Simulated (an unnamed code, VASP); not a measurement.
# BeSe in two plane-wave programs

Wanted: the spread between two codes on one cell, functional and k mesh. The cell is taken from a series of VASP runs on this material, whose earlier steps may have relaxed, scaled or displaced it; both programs get it as it stands.

Method: plane waves, with VASP 6.6.1 beside it; zone-centre phonons at LDA, in the unnamed code.

## 1. The structure

It takes space group F-43m (No. 216, cubic). The conventional cell has a = 5.036 Å, b = 5.036 Å, c = 5.036 Å, α = 90.00°, β = 90.00°, γ = 90.00°. Nearest to Se lie 4 Be at 2.18 Å. Be has 4 Se at 2.18 Å nearest. Farther neighbours and most contacts between anions are not listed.

## 2. The unnamed code: zone-centre phonons, LDA

The unnamed code runs on its default PAW (the set named soft_2) files.

Second derivatives magnify differences that forces hide, and they need a tight electronic threshold.

File input.yaml:

```yaml
crystal:
  lattice:
    - [0.0, 2.5181139219, 2.5181139219]
    - [2.5181139219, 0.0, 2.5181139219]
    - [2.5181139219, 2.5181139219, 0.0]
  atoms:
    - { symbol: Se, position: [0.75, 0.75, 0.75] }
    - { symbol: Be, position: [0.0, 0.0, 0.0] }
hamiltonian:
  xc: lda
  pseudopotentials: { kind: paw }
kpoints:
  mp_grid: { grid: [14, 14, 14] }
scf:
  occupations: { method: fixed }
phonons:
  method: dfpt
  qpoints: [[0, 0, 0]]
  dielectric: true
  rigid_motions: translations
```

The run is started by

```bash
$ dft run input.yaml --threads 4 --pin off --max-ram 9216MiB --backend cpu --events-out ev --progress --plain --runs-dir out
```

Numbers of over 12 decimals in the logs are rounded to 6 here.

What it wrote:

```text
Engine: dft, aarch64-unknown-linux-gnu
Pseudopotentials: kind: paw
Pseudopotential: Se, paw, valence charge 16, recommended cutoff 420 eV (normal), Se.paw
Pseudopotential: Be, paw, valence charge 2, recommended cutoff 420 eV (normal), Be.paw
Functional definition: SPW92
  exchange = slater_x
  correlation = pw_c
Crystal: 2 atoms, lattice volume = 31.934 Å³
Basis set: ecut = 420 eV, 609 PW (Γ), exchange–correlation on 48×48×48 points (8 copies of the dense FFT grid, shifted against one another)
Bands: 13, of which v1, the nominal top of the filled ones, is band 9 counted from 1 (8 counted from 0)
Symmetry: 24 space group operations
k-points: 428 of 2744 (irreducible under 4 space group operations, time reversal used)
Non-local potential: Se, projectors of the file, l = 0: 2, l = 1: 2, l = 2: 3, l = 3: 1
Non-local potential: Be, projectors of the file, l = 0: 2, l = 1: 2, l = 2: 1
PAW form: soft (Blöchl's): semilocal exchange-correlation on the pseudo side does not see the compensation charge
PAW frozen core: Se, regenerated for the run's functional, and the local potential with it (the file was generated under x = pbe(κ = 0.804, μ = 0.219515), c = pbe(β = 0.066725))
PAW frozen core: Be, regenerated for the run's functional, and the local potential with it (the file was generated under x = pbe(κ = 0.804, μ = 0.219515), c = pbe(β = 0.066725))
PAW one-centre angular grid: Se, 590 points (default); XC on 64 Gauss nodes
PAW one-centre angular grid: Be, 110 points (default); XC on 64 Gauss nodes
Initial density: superposition of atomic densities (neutral atoms: chi_scale 0, normalization atom), corrected by the library's trained network
Initial wavefunctions: pseudopotential atomic-orbital guess
Functional: x = slater, c = lda
SCF iter   1: F=—  HF=-5473.131355 eV  |F-HF|=—  |Δ(HF+E_count)|=         —  Δρ=4.69e-3  dr2=3.84e-3  ethr=1.77e-3  ⟨swp⟩=5.0  Hψ=29303  notcnv=0  defer=743
preconditioner: auto → none  [insulator: Δε(μ)=2.363 eV  Ē_g=12.477 eV  n_scr=8 (ndim 8)  ℏωp=18.6 eV  f_vac=0.008  ε∞_Penn≈3.2]
SCF iter   2: F=—  HF=-5473.130286 eV  |F-HF|=—  |Δ(HF+E_count)|=   1.07e-3  Δρ=1.80e-3  dr2=4.46e-4  ethr=2.13e-5  ⟨swp⟩=2.1  Hψ=10083  notcnv=0  defer=838
SCF iter   3: F=—  HF=-5473.130229 eV  |F-HF|=—  |Δ(HF+E_count)|=   5.70e-5  Δρ=6.93e-4  dr2=7.35e-5  ethr=2.48e-6  ⟨swp⟩=2.0  Hψ=10290  notcnv=0  defer=838
SCF iter   4: F=—  HF=-5473.130210 eV  |F-HF|=—  |Δ(HF+E_count)|=   1.94e-5  Δρ=1.36e-4  dr2=2.59e-6  ethr=4.08e-7  ⟨swp⟩=3.0  Hψ=9564  notcnv=0  defer=272
SCF iter   5: F=—  HF=-5473.130210 eV  |F-HF|=—  |Δ(HF+E_count)|=   1.20e-7  Δρ=7.24e-6  dr2=1.38e-8  ethr=1.44e-8  ⟨swp⟩=1.0  Hψ=5564  notcnv=0
SCF iter   6: F=—  HF=-5473.130210 eV  |F-HF|=—  |Δ(HF+E_count)|=   8.50e-8  Δρ=1.20e-6  dr2=4.01e-10  ethr=7.65e-11  ⟨swp⟩=2.1  Hψ=9337  notcnv=0
SCF iter   7: F=-5473.130210 eV  HF=-5473.130210 eV  |F-HF|=0.00e0  |Δ(HF+E_count)|=  2.07e-10  Δρ=6.31e-8  dr2=8.22e-13  ethr=1.00e-12  ⟨swp⟩=5.4  Hψ=22914  notcnv=0
SCF 1 converged in 7 iterations: F = -5473.130210 eV  dr2 = 8.22e-13
  greatest PAW one-centre occupation: 1.000 electrons in one spin orbital (limit 2), on the Se atom at site 0 (counted from 0), in its partial waves of l = 2
NSCF: frozen V_eff on 2 k-points
DFPT response loops at Γ: preconditioner auto → none (the input reference at scf.mixing.eps_inf says where Resta's filter doesn't serve); β = 0.50; Broyden in place of MSR1
SCF converged after 7 iterations
Free energy (F): -5473.130210 eV
Harris-Foulkes:  -5473.130210 eV  (|F-HF|=0.00e0)
Internal energy: -5473.130210 eV  (E = F + TS)
E sigma→0 (E₀):  -5473.130210 eV
Fermi energy:    7.584489 eV
--- Per-component energies (eV) ---
  E_band       = -377.204684
  E_kinetic    = 141.912173
  E_local      = -2471.188127  (includes V_loc(G=0)·N_el)
  E_nonlocal   = -585.186307
  E_hartree    = 1222.376479
  E_xc         = -124.294884
  E_vxc        = -120.778925  (∫ρ·V_xc dr)
  E_paw        = -1881.441279  (= ΣΔE_a)
  E_vpaw       = 213.284133  (= ΣTr[D̂ρ^β])
  E_aug_tail   = -0.000616  (compensation charges beyond the density's cutoff)
  E_ewald      = -1777.555300
  E_core_change = 2.247649  (= ΣΔE_core)
  E_smearing   = -0.000000  (= −TS)
  E_closure    = 0.000000  (closes the sum)
  Σ components = -5473.130210   (vs F -5473.130210, Δ=0.00e0)
--- Band table (eV; the first three rows and the last of 428) ---
  k-point 0: bands = [... 5 lower, -6.6792, 7.5845, 7.5845, 7.5845, 12.2236, 12.5294, 12.5294, 12.5294]
  k-point 1: bands = [... 5 lower, -6.6240, 7.0351, 7.5006, 7.5006, 12.2453, 12.6665, 12.6665, 13.0733]
  k-point 2: bands = [... 5 lower, -6.4622, 5.8595, 7.2880, 7.2880, 12.2261, 13.0029, 13.0029, 14.2986]
  k-point 427: bands = [... 5 lower, -4.6620, 2.8408, 3.3737, 4.2537, 13.5383, 14.3112, 15.5021, 16.1752]
--- Phonons (Γ-DFPT): 2 representative perturbations + reference, on 428 of 2744 k-points (Σ response iterations 6) ---
  k mesh reduced under 4 symmetry operations, with k and −k counted as one. Each operation leaves every solved perturbation unchanged. A smaller set is not considered because the run solves the response to a homogeneous field
  ASR residual: 8.780e-6 → 0.000e0 eV/Å²; symmetrization residual: 3.216e-7 eV/Å²
  ASR residual per site (eV/Å²): 8.78e-6 5.12e-6
  Γ frequencies (cm⁻¹): 0.00 0.00 0.00 541.46 541.46 541.46
  ε∞ (high-frequency dielectric tensor):
        6.151736     0.000000     0.000000
       -0.000000     6.151736     0.000000
        0.000000    -0.000000     6.151736
  ε⁰ (static dielectric tensor: ions relaxed, cell fixed):
        7.507456     0.000000     0.000000
       -0.000000     7.507456     0.000000
        0.000000    -0.000000     7.507456
  ε⁰ − ε∞ (ionic part):
        1.355720    -0.000000     0.000000
       -0.000000     1.355720     0.000000
        0.000000     0.000000     1.355720
  softest optical mode at Γ: 541.46 cm⁻¹; the repairs (sum rule, projections) moved no ω² at Γ by more than (0.46 cm⁻¹)²
  Born effective charges Z* (e; rows j = field, columns β = displacement):
    site 0:
        -1.44451    0.00000   -0.00000
        -0.00000   -1.44451    0.00000
         0.00000    0.00000   -1.44451
    site 1:
         1.44451   -0.00000    0.00000
         0.00000    1.44451   -0.00000
        -0.00000   -0.00000    1.44451
  Z* charge neutrality: 3.585e-6 e pre-enforcement
  k-mesh period / interband length: 49.9 Å / 2.31 Å = 21.59 at k = (0.0000, 0.0000, 0.0000), direct gap 4.639 eV — 14 or more, which is no proof of convergence
  optical modes at Γ without the LO–TO term, one row a degenerate level:
      ω (cm⁻¹)  modes    IR ((D/Å)²/amu)
        541.46      3            17.8537
  optical modes at Γ + LO–TO along q̂ = [1.0000, 0.0000, 0.0000]:
      ω (cm⁻¹)  modes    IR ((D/Å)²/amu)
        541.46      2            11.9024
        598.16      1             5.9512
  optical modes at Γ + LO–TO along q̂ = [0.0000, 1.0000, 0.0000]:
      ω (cm⁻¹)  modes    IR ((D/Å)²/amu)
        541.46      2            11.9024
        598.16      1             5.9512
  optical modes at Γ + LO–TO along q̂ = [0.0000, 0.0000, 1.0000]:
      ω (cm⁻¹)  modes    IR ((D/Å)²/amu)
        541.46      2            11.9024
        598.16      1             5.9512
--- Phonons (arbitrary-q DFPT): 1 explicit q-point ---
  q = [0, 0, 0] (of the zone-centre solve; hermiticity 7.38e-8, symmetrization 1.40e-13): -0.00 0.00 0.00 541.46 541.46 541.46
  sum rule: each row above includes the acoustic sum rule's correction from the zone centre's row sums; it moved no ω² by more than (0.39 cm⁻¹)²
```

Wall time 21 s (4 threads of Arm Neoverse V1, shared host); peak memory 0.87 GiB.

Reading the cycles: dr2 is the Hartree energy of the density residual (eV), the measure of convergence; HF is the Harris–Foulkes estimate of the energy, which meets the free energy F at convergence.

(Part 1 of 2 ends here.)

[Lines on the potential files, build, host, timing and source positions are cut from VASP's logs without a mark.]

[Logs are printed without paths, hosts, clocks, repeated set-up lines and the standing remarks that a program may print on its own settings, such as how far it seeks lower states.]

[Hosts, paths, dates, database ids (printed as entryN), source tags and the programs' standing remarks are cut or masked in the printed files.]
